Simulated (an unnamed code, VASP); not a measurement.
## K27Br28 (start site: Br_i (8-fold void)) in two plane-wave programs

One calculation is typed for both programs; each brings its own data sets. How far apart do they land? Of the first pair: The structure shown is the start of the unnamed-code relaxation below; VASP solves that cell, so the two are compared at the walk's first step.

Main program and level: unnamed code; plane waves, with VASP 6.6.1 beside it; HSE06.

### Step 1. The starting structure

The cell holds 55 atoms: 27 K and 28 Br. Cell: a = 13.895 Å, b = 13.895 Å, c = 13.895 Å, α = 60.0°, β = 60.0°, γ = 60.0°. It derives from KBr (KBr (Fm-3m)). Nearest the centre at fractional (0.083, 0.750, 0.750): Br55 at 1.61 Å, K3 at 2.86 Å, K9 at 2.86 Å, Br35 at 2.86 Å, Br54 at 2.86 Å, Br33 at 2.97 Å, Br36 at 3.03 Å, K18 at 3.42 Å. The cell carries charge +1.

As a file:

```
K Br
1.0
     0.00000    9.82490    9.82490
     9.82490    0.00000    9.82490
     9.82490    9.82490    0.00000
K Br
27 28
Direct
  0.98877 0.00882 0.00862
  0.00331 0.99942 0.33103
  0.99473 0.00162 0.66169
  0.99026 0.32731 0.00709
  0.99718 0.32943 0.33678
  0.99793 0.33458 0.66495
  0.94803 0.66711 0.04948
  0.99686 0.66940 0.33696
  0.99456 0.67559 0.66152
  0.33236 0.00012 0.99944
  0.33354 0.00587 0.32754
  0.34171 0.00894 0.65573
  0.33612 0.33390 0.00323
  0.32701 0.33649 0.33342
  0.33991 0.32747 0.65751
  0.33549 0.66080 0.00253
  0.33319 0.66606 0.32760
  0.38212 0.66749 0.61510
  0.66042 0.00590 0.00071
  0.66522 0.00999 0.33234
  0.66404 0.99942 0.67039
  0.66631 0.33653 0.99401
  0.66503 0.32575 0.33222
  0.66969 0.32951 0.66416
  0.66061 0.66599 0.00028
  0.66508 0.66775 0.33213
  0.66989 0.66940 0.66390
  0.16587 0.17152 0.16169
  0.16502 0.16410 0.50205
  0.16511 0.16745 0.83223
  0.15654 0.50478 0.16656
  0.16447 0.50177 0.50284
  0.16513 0.48875 0.83274
  0.16528 0.83373 0.16246
  0.17381 0.83066 0.49796
  0.16502 0.85376 0.83160
  0.49849 0.17247 0.16557
  0.49998 0.16840 0.49764
  0.49469 0.17148 0.83298
  0.49812 0.49714 0.16512
  0.50856 0.48965 0.48871
  0.49940 0.50487 0.82349
  0.49989 0.83289 0.16693
  0.50891 0.84548 0.48853
  0.49544 0.83371 0.83237
  0.83043 0.16834 0.16703
  0.83213 0.16303 0.49915
  0.83493 0.16412 0.83203
  0.82156 0.48941 0.17575
  0.83039 0.50228 0.49746
  0.83578 0.50176 0.83149
  0.82157 0.84548 0.17589
  0.83201 0.83891 0.49909
  0.83096 0.83067 0.84074
  0.16520 0.67152 0.83237
```

### Step 2. The unnamed code: relaxation, HSE06

The unnamed code runs on its PAW soft_1 files.

The two programs are compared at the cell with which this relaxation starts, whose forces are those of its first step.

Input file input.yaml:

```yaml
crystal:
  checkpoint: "../qp1.relax_smeared.run"
  host: checkpoint
total_charge: 1
basis:
  ecutwfc: 420
  xc_grid: 2
hamiltonian:
  xc: hse06
  pseudopotentials: { kind: paw, paw: { folder: soft_1 } }
kpoints:
  mp_grid: { grid: [1, 1, 1] }
scf:
  occupations: { method: fermi_dirac, width: 0.01 }
  max_iter: 100
output:
  forces: true
  charged_corrections:
    epsilon: 2.62
    static_epsilon: 5.31
    defect_position: [0.083333, 0.75, 0.75]
relax:
  f_tol: 0.03
  max_steps: 40
  escape_saddle: false
checkpoint:
  read: "../qp1.relax_smeared.run"
  write: "../qp1.hrelax.run"
  compress: false
  write_wavefunctions: true
  write_every: 100000
```

The run is started by

```bash
$ dft run input.yaml --threads 4 --pin off --max-ram 14131MiB --backend cpu --events-out ev --progress --plain --runs-dir out
```

Numbers of over 12 decimals in the logs are rounded to 6 here.

What it wrote:

```text
Warning: checkpoint.read: hamiltonian.xc differs: saved pbesol, current hse06; the SCF iterates under this deck's functional from the saved state
crystal.checkpoint: the structure is that of <dir>, a `relax` run, at its step 13: its result, under pbesol at a charge of 1 e; 55 atoms read, 0 with a starting moment; this deck's functional is hse06; crystal.structure_sha256 for this input is
Engine: dft, aarch64-unknown-linux-gnu
Pseudopotentials: kind: paw
Pseudopotential: K, paw, valence charge 9, recommended cutoff 420 eV (normal), soft_1/K.paw
Pseudopotential: Br, paw, valence charge 7, recommended cutoff 420 eV (normal), soft_1/Br.paw
Functional definition: HSE06
  parameter a = 0.25
  parameter omega = 0.11/bohr
  exchange = pbe_x - a*pbe_x_sr(omega) + a*exact_x_sr(omega)
  correlation = pbe_c
Crystal: 55 atoms, lattice volume = 1896.768 Å³
Basis set: ecut = 420 eV, 37117 PW (Γ), exchange–correlation on 192×192×192 points (8 copies of the dense FFT grid, shifted against one another)
Bands: 274, of which v1, the nominal top of the filled ones, is band 219 counted from 1 (218 counted from 0)
Symmetry: 1 space group operations
Space group: P1 (ITA 1), of the structure as read, at distance tolerance 1.2e-4 Å
k-points: 1
Non-local potential: K, projectors of the file, l = 0: 3, l = 1: 2, l = 2: 2
Non-local potential: Br, projectors of the file, l = 0: 2, l = 1: 2, l = 2: 2
PAW form: soft (Blöchl's): semilocal exchange-correlation on the pseudo side does not see the compensation charge
PAW frozen core: K, regenerated for the run's functional, and the local potential with it (the file was generated under x = pbe(κ = 0.804, μ = 0.219515), c = pbe(β = 0.066725))
PAW frozen core: Br, regenerated for the run's functional, and the local potential with it (the file was generated under x = pbe(κ = 0.804, μ = 0.219515), c = pbe(β = 0.066725))
PAW one-centre angular grid: K, 110 points (default); XC on 64 Gauss nodes
PAW one-centre angular grid: Br, 110 points (default); XC on 64 Gauss nodes
Initial density: read from a saved state, or passed on in memory by an earlier SCF of this step, an earlier step, the calling program or the single point that the run made first
Initial wavefunctions: pseudopotential atomic-orbital guess
Functional: x = pbe(κ = 0.804, μ = 0.219515), c = pbe(β = 0.066725), warm-up for x = pbe(κ = 0.804, μ = 0.219515) + 0.25 (exact − pbe) at short range (hse, ω = 0.207870 Å⁻¹), c = pbe(β = 0.066725); HSE06 as pw.x's `hse` composes it (authors' and Libxc's form: `xc: wpbeh`)
iter 1 solved again at ethr=1.00e-5 eV; its pass at ethr=1.00e-1 eV (dr2=4.39e-2 eV) is discarded
SCF iter   1: F=—  HF=-119545.742743 eV  |F-HF|=—  |Δ(HF+E_count)|=         —  Δρ=1.91e-3  dr2=4.33e-2  ethr=1.00e-5  ⟨swp⟩=20.0  Hψ=2936  notcnv=13  reapply=1
preconditioner: auto → none  [insulator: Δε(μ)=1.924 eV  Ē_g=13.774 eV  σ=0.010 eV  W_gap=1.00  n_scr=330 (ndim 8)  ℏωp=16.7 eV  f_vac=0.054  D(μ)=0.00/eV (n_scr^D=0)]
SCF iter   2: F=—  HF=-119545.736297 eV  |F-HF|=—  |Δ(HF+E_count)|=   6.45e-3  Δρ=8.32e-4  dr2=6.93e-3  ethr=9.88e-6  ⟨swp⟩=14.0  Hψ=700  notcnv=0  defer=2
iter 3 solved again at ethr=9.48e-8 eV; its pass at ethr=1.58e-6 eV (dr2=4.15e-4 eV) is discarded
SCF iter   3: F=—  HF=-119545.736909 eV  |F-HF|=—  |Δ(HF+E_count)|=   6.12e-4  Δρ=1.64e-4  dr2=4.27e-4  ethr=9.48e-8  ⟨swp⟩=4.0  Hψ=1077  notcnv=0  defer=2
SCF iter   4: F=—  HF=-119545.736972 eV  |F-HF|=—  |Δ(HF+E_count)|=   6.33e-5  Δρ=5.16e-5  dr2=1.51e-4  ethr=9.48e-8  ⟨swp⟩=5.0  Hψ=581  notcnv=0  defer=2
SCF iter   5: F=—  HF=-119545.736940 eV  |F-HF|=—  |Δ(HF+E_count)|=   3.19e-5  Δρ=1.62e-5  dr2=1.14e-5  ethr=3.45e-8  ⟨swp⟩=5.0  Hψ=553  notcnv=0  defer=2
SCF iter   6: F=—  HF=-119545.736940 eV  |F-HF|=—  |Δ(HF+E_count)|=   4.26e-7  Δρ=8.16e-6  dr2=8.88e-7  ethr=2.61e-9  ⟨swp⟩=4.0  Hψ=532  notcnv=0  defer=2
SCF iter   7: F=—  HF=-119545.736941 eV  |F-HF|=—  |Δ(HF+E_count)|=   8.04e-7  Δρ=4.35e-6  dr2=1.57e-7  ethr=2.03e-10  ⟨swp⟩=6.0  Hψ=608  notcnv=0  defer=1
SCF iter   8: F=-119545.736941 eV  HF=-119545.736941 eV  |F-HF|=7.36e-9  |Δ(HF+E_count)|=   3.38e-7  Δρ=1.03e-6  dr2=1.87e-8  ethr=3.57e-11  ⟨swp⟩=4.0  Hψ=647  notcnv=0  defer=1
SCF 1 converged in 8 iterations: F = -119545.736941 eV  dr2 = 1.87e-8
  greatest PAW one-centre occupation: 0.988 electrons in one spin orbital (limit 2), on the K atom at site 34 (counted from 0), in its partial waves of l = 0
Initial density: handed on by an earlier stage of this run
Initial wavefunctions: those handed on with the density
Functional: x = pbe(κ = 0.804, μ = 0.219515) + 0.25 (exact − pbe) at short range (hse, ω = 0.207870 Å⁻¹), c = pbe(β = 0.066725); HSE06 as pw.x's `hse` composes it (authors' and Libxc's form: `xc: wpbeh`)
[...]
atom  41  K      0.00204760    -0.00125434    -0.00179118
  atom  42  Br    -0.00062947    -0.00053200     0.00006941
  atom  43  K     -0.00167717     0.00137007     0.00172296
  atom  44  Br    -0.00124165     0.00071396     0.00030215
  atom  45  K     -0.00210929    -0.00004911    -0.00206905
  atom  46  Br     0.00020888    -0.00112510     0.00023655
  atom  47  K     -0.00097928     0.00083201    -0.00099290
  atom  48  Br     0.00026195    -0.00212290    -0.00056844
  atom  49  K     -0.00083527    -0.00110058    -0.00017572
  atom  50  Br    -0.00122953     0.00007458     0.00216728
  atom  51  K     -0.00047384     0.00092763    -0.00009792
  atom  52  Br    -0.00065398    -0.00062089    -0.00071557
  atom  53  K      0.00074816     0.00076693     0.00013524
  atom  54  Br     0.00163660    -0.00019298    -0.00023625
  atom  55  Br     0.00212869    -0.00098377     0.00253448
  max |Σ_I F_I| component: 2.12e-4 eV/Å
--- Charged-cell corrections in eV (Makov–Payne, q = +1.000 e, ε = 5.310) ---
  F (periodic)     = -119625.797078  (uncorrected; the corrections below are reported, never added to it)
  E_corr1          = +0.316370  (monopole, q²α_M/2εL)
  F Makov-Payne    = -119625.480708  (F + E_corr1; no measured alignment; for a localised charge, not one spread in a band: unchecked)
  no potential alignment in this run, which stands beside a crystal: run the host's input off dft write-host-input, and read the two finished runs by dft place-levels (neither reads a slab, a wire or a sheet, whose cell leaves a vacuum)
--- Band table (eV) ---
  k-point 0: bands = [... 215 lower, 0.3836, 0.5418, 0.5554, 0.5630, 3.6015, 6.2406, 7.7918, 7.8097, ... 26 higher]
  guard bands above this table: 25 of the run's 274 bands. The solve was not asked for them (output.publish_guard_bands: true or output.eigenvalues: true publishes all)
--- Relaxed structure (2 steps of the walk, 2 accepted, 0 SCFs on fresh bases) ---
  F+E_penalty+E_count = -119625.79707807 eV   max|allowed force component| = 1.925e-2 eV/Å
  atoms:
    - { symbol: K, position: [-0.010869, 0.00851638, 0.00824751] }
    - { symbol: Br, position: [0.165914, 0.171474, 0.161856] }
    - { symbol: K, position: [0.00343804, -0.000477482, 0.330799] }
    - { symbol: Br, position: [0.164825, 0.164195, 0.502070] }
    - { symbol: K, position: [-0.00543748, 0.00159945, 0.661628] }
    - { symbol: Br, position: [0.165152, 0.167432, 0.832233] }
    - { symbol: K, position: [-0.00932454, 0.327795, 0.00671944] }
    - { symbol: Br, position: [0.156541, 0.504797, 0.166773] }
    - { symbol: K, position: [-0.00298763, 0.329485, 0.336769] }
    - { symbol: Br, position: [0.164458, 0.501878, 0.502654] }
    - { symbol: K, position: [-0.00211179, 0.334820, 0.664930] }
    - { symbol: Br, position: [0.165160, 0.489529, 0.832638] }
    - { symbol: K, position: [-0.052479, 0.667067, 0.049916] }
    - { symbol: Br, position: [0.165503, 0.833656, 0.162364] }
    - { symbol: K, position: [-0.00317392, 0.669504, 0.337009] }
    - { symbol: Br, position: [0.173781, 0.830785, 0.497724] }
    - { symbol: K, position: [-0.00551921, 0.675577, 0.661539] }
    - { symbol: Br, position: [0.165070, 0.852397, 0.831837] }
    - { symbol: K, position: [0.332456, 0.000257977, -0.000504147] }
    - { symbol: Br, position: [0.498531, 0.172531, 0.165613] }
    - { symbol: K, position: [0.333521, 0.00592331, 0.327521] }
    - { symbol: Br, position: [0.499462, 0.168394, 0.498051] }
    - { symbol: K, position: [0.341283, 0.00857594, 0.656142] }
    - { symbol: Br, position: [0.494814, 0.171475, 0.833002] }
    - { symbol: K, position: [0.336055, 0.333956, 0.00313587] }
    - { symbol: Br, position: [0.498165, 0.496912, 0.165200] }
    - { symbol: K, position: [0.326868, 0.336437, 0.333666] }
    - { symbol: Br, position: [0.508677, 0.489310, 0.488619] }
    - { symbol: K, position: [0.339571, 0.327903, 0.657871] }
    - { symbol: Br, position: [0.499641, 0.504849, 0.823560] }
    - { symbol: K, position: [0.335610, 0.660539, 0.00266437] }
    - { symbol: Br, position: [0.499880, 0.832961, 0.166909] }
    - { symbol: K, position: [0.333320, 0.665951, 0.327621] }
    - { symbol: Br, position: [0.508874, 0.845737, 0.488567] }
    - { symbol: K, position: [0.382705, 0.667298, 0.614563] }
    - { symbol: Br, position: [0.495320, 0.833639, 0.832574] }
    - { symbol: K, position: [0.660456, 0.00594285, 0.00061318] }
    - { symbol: Br, position: [0.830896, 0.168353, 0.166510] }
    - { symbol: K, position: [0.665247, 0.010460, 0.332306] }
    - { symbol: Br, position: [0.832058, 0.162991, 0.499102] }
    - { symbol: K, position: [0.663788, -0.000510857, 0.670562] }
    - { symbol: Br, position: [0.834983, 0.164224, 0.831854] }
    - { symbol: K, position: [0.666573, 0.336453, -0.00610597] }
    - { symbol: Br, position: [0.821504, 0.489212, 0.175806] }
    - { symbol: K, position: [0.665083, 0.325335, 0.332204] }
    - { symbol: Br, position: [0.830479, 0.502309, 0.497508] }
    - { symbol: K, position: [0.669686, 0.329543, 0.664039] }
    - { symbol: Br, position: [0.835585, 0.501860, 0.831497] }
    - { symbol: K, position: [0.660602, 0.665926, 0.000362962] }
    - { symbol: Br, position: [0.821587, 0.845706, 0.175859] }
    - { symbol: K, position: [0.665130, 0.667584, 0.332206] }
    - { symbol: Br, position: [0.831939, 0.839097, 0.499012] }
    - { symbol: K, position: [0.669941, 0.669488, 0.663879] }
    - { symbol: Br, position: [0.830708, 0.830754, 0.840822] }
    - { symbol: Br, position: [0.165150, 0.671385, 0.832283] }
```

It took 4.5 min on 4 threads of Arm Neoverse V2, shared host; peak memory 3.7 GiB.

The column dr2 measures how far the density is from self-consistency, as an energy; F and HF (Harris–Foulkes) agree once it is small.

### Step 3. VASP: single point, HSE06, start cell, pair 1

The same cell, functional, mesh and smearing now go to VASP, with its own data sets.

Lines of VASP's logs that name or quote its potential files are left out.

The run reads the wave functions of an earlier VASP run, which isn't shown here.

Input file INCAR:

```
SYSTEM = K27Br28
PREC = Accurate
ENCUT = 400
EDIFF = 1E-06
NELM = 100
ISMEAR = -1
SIGMA = 0.01
LREAL = Auto
ALGO = Normal
LHFCALC = .TRUE.
AEXX = 0.25
GGA = PE
HFSCREEN = 0.208
LASPH = .TRUE.
NELECT = 438
NBANDS = 257
PRECFOCK = Fast
LORBIT = 11
LWAVE = .FALSE.
LCHARG = .FALSE.
ISIF = 2
```

Input file POSCAR:

```
K27Br28
1.0
    0.0000000000      9.8248977417      9.8248977417
    9.8248977417      0.0000000000      9.8248977417
    9.8248977417      9.8248977417      0.0000000000
K Br
27 28
Direct
    0.9887721478      0.0088227381      0.0086194790
    0.0033089912      0.9994241670      0.3310327075
    0.9947346017      0.0016186428      0.6616872939
    0.9902636137      0.3273135339      0.0070928983
    0.9971785457      0.3294325890      0.3367769912
    0.9979314797      0.3345760013      0.6649548089
    0.9480340647      0.6671091315      0.0494761384
    0.9968571683      0.6693992317      0.3369648303
    0.9945555159      0.6755936473      0.6615235772
    0.3323638664      0.0001245814      0.9994352104
    0.3335351763      0.0058702901      0.3275387780
    0.3417143454      0.0089449786      0.6557315577
    0.3361170352      0.3339007271      0.0032253262
    0.3270128692      0.3364852324      0.3334196534
    0.3399057260      0.3274653930      0.6575138154
    0.3354900058      0.6608037224      0.0025275581
    0.3331925264      0.6660552274      0.3275973536
    0.3821222468      0.6674911203      0.6151008549
    0.6604214284      0.0058959392      0.0007082008
    0.6652234122      0.0099900276      0.3323409654
    0.6640396848      0.9994208591      0.6703882496
    0.6663086143      0.3365250293      0.9940069605
    0.6650306875      0.3257531614      0.3322164348
    0.6696870210      0.3295076025      0.6641592281
    0.6606064684      0.6659944126      0.0002809190
    0.6650807135      0.6677481204      0.3321269173
    0.6698929773      0.6693964836      0.6638957648
    0.1658654922      0.1715195969      0.1616890620
    0.1650237023      0.1640975858      0.5020527572
    0.1651120493      0.1674453051      0.8322296287
    0.1565419855      0.5047802156      0.1665640746
    0.1644686838      0.5017663420      0.5028397374
    0.1651348994      0.4887517027      0.8327412371
    0.1652818729      0.8337314764      0.1624556857
    0.1738141246      0.8306614699      0.4979556153
    0.1650184605      0.8537616086      0.8315987316
    0.4984947049      0.1724683090      0.1655726648
    0.4999756363      0.1684044499      0.4976358664
    0.4946906449      0.1714809705      0.8329822065
    0.4981207061      0.4971363701      0.1651225328
    0.5085623414      0.4896452998      0.4887070712
    0.4994035184      0.5048671885      0.8234897413
    0.4998868313      0.8328909079      0.1669345619
    0.5089142026      0.8454774002      0.4885331254
    0.4954428156      0.8337137154      0.8323671365
    0.8304268110      0.1683379862      0.1670279471
    0.8321262180      0.1630279563      0.4991473834
    0.8349294533      0.1641199270      0.8320266241
    0.8215639198      0.4894127783      0.1757541448
    0.8303908310      0.5022838028      0.4974595287
    0.8357826937      0.5017626269      0.8314890103
    0.8215687035      0.8454768404      0.1758884973
    0.8320058096      0.8389136678      0.4990858052
    0.8309581651      0.8306706303      0.8407389285
    0.1651996329      0.6715234777      0.8323706480
```

Input file KPOINTS:

```
Automatic mesh
0
Gamma
1 1 1
0 0 0
```

The projector-augmented-wave data sets are K_sv and Br (PBE family, release 64).

The run is started by

```bash
$ export OMP_NUM_THREADS=3
$ mpirun -np 1 vasp_gam
```

What it wrote:

```text
[banner, memory and clock lines left out]
running    1 mpi-ranks, on    1 nodes
[...]
Offloading initialized ...    1 GPUs detected
[...]
LDA part: xc-table for (Slater+PW92), standard interpolation
 found WAVECAR, reading the header
 POSCAR, INCAR and KPOINTS ok, starting setup
[...]
reading WAVECAR
 the WAVECAR file was read successfully
 initial charge from wavefunction
 entering main loop
       N       E                     dE             d eps       ncg     rms          rms(c)
DAV:   1    -0.193591707934E+03   -0.19359E+03   -0.49419E+00   564   0.535E+00    0.571E+00
DAV:   2    -0.193656265746E+03   -0.64558E-01   -0.31989E-01   676   0.827E-01    0.398E+00
DAV:   3    -0.193646629349E+03    0.96364E-02   -0.23487E-02   620   0.296E-01    0.223E+00
DAV:   4    -0.193644262554E+03    0.23668E-02   -0.74594E-03   660   0.157E-01    0.124E+00
[...]
DAV:  12    -0.193643402427E+03    0.14201E-05   -0.15342E-06   380   0.361E-03    0.191E-02
DAV:  13    -0.193643401341E+03    0.10854E-05   -0.11506E-06   364   0.287E-03    0.116E-02
DAV:  14    -0.193643400545E+03    0.79618E-06   -0.72709E-07   364   0.223E-03
   1 F= -.19364340E+03 E0= -.19364340E+03  d E =-.249412E-14
```

OUTCAR, selected parts (step 3):

```text
  Total       12.7684506      7.7096294     12.8531972      0.0871711      0.0847005     -2.0844391
  in kB       10.7853606      6.5122336     10.8569450      0.0736324      0.0715455     -1.7607013
  external PRESSURE =       9.3848464 kB  Pullay stress =       0.0000000 kB

 POSITION                                       TOTAL-FORCE (eV/Angst)
 -----------------------------------------------------------------------------------
      0.17137      9.79927      9.80127        -0.004723     -0.001978     -0.000573
     13.07160      3.28487      9.85175        -0.001273     -0.000370      0.005311
      6.51691     16.27418      9.78907         0.000060     -0.005659     -0.001779
      3.28551      9.79893     12.94506         0.003537     -0.000170      0.015121
      6.54544     13.10598     13.03382        -0.001174     -0.004533     -0.001769
      9.82029     16.33769     13.09175         0.004325     -0.004747      0.003224
      7.04038      9.80044     15.86862         0.013712     -0.003549     -0.017609
      9.88742     13.10466     16.37080        -0.000178      0.001452     -0.001878
     13.13704     16.27081     16.40904        -0.001562      0.003180     -0.002896
      9.82057     13.08479      3.26666         0.002812      0.002729      0.003550
      3.27571      6.49498      3.33462        -0.001555     -0.004025     -0.001747
      6.53038      9.79980      3.44519        -0.001007     -0.000818     -0.005934
      3.31223      3.33400      6.58286        -0.004404     -0.008927     -0.003218
      6.58175      6.48868      6.51880         0.005520      0.000781     -0.002718
[...]
-----------------------------------------------------------------------------------
    total drift:                                0.000824      0.055702      0.003752

  FREE ENERGIE OF THE ION-ELECTRON SYSTEM (eV)
  ---------------------------------------------------
  free  energy   TOTEN  =      -193.6434005453 eV

  energy  without entropy=     -193.6434005453  energy(sigma->0) =     -193.64340055

[... 3 further parts left out ...]
[key lines of the parts left out:]
E-fermi :  -2.0303
```

The run ends at a pressure of 0.94 GPa, with forces up to 0.13 eV/Å.

### Step 4. Differences

Known differences besides the potentials themselves: exact exchange at q = 0 is treated differently, which shows on coarse meshes; VASP keeps PBE cores, the unnamed code makes them for the functional; the cutoff is 420 eV in the unnamed code and 400 eV in VASP (PREC = Accurate, projectors in real space); VASP takes a coarser grid for exact exchange (PRECFOCK = Fast). Total energies have different zeros and are not compared.

The largest component of a force difference here is 16 meV/Å. The cell carries a charge of +1 e against a uniform background, so its pressure also hangs on how the neutralising background is counted, and in a defect's cell a gap may be the spacing between its levels.

### Step 5. The unnamed code: relaxation, HSE06

This run makes the geometry at which the two programs are then compared.

The structure compared here is the end of the unnamed-code relaxation.

This is the run of step 2 again, met here at its other cell.

(Part 1 of 2 ends here.)

[Lines on the potential files, build, host, timing and source positions are cut from VASP's logs without a mark.]

[Logs are printed without paths, hosts, clocks, repeated set-up lines and the standing remarks that a program may print on its own settings, such as how far it seeks lower states.]

[Hosts, paths, dates, database ids (printed as entryN), source tags and the programs' standing remarks are cut or masked in the printed files.]

[VASP runs that did not converge can be left out without a line of their own.]
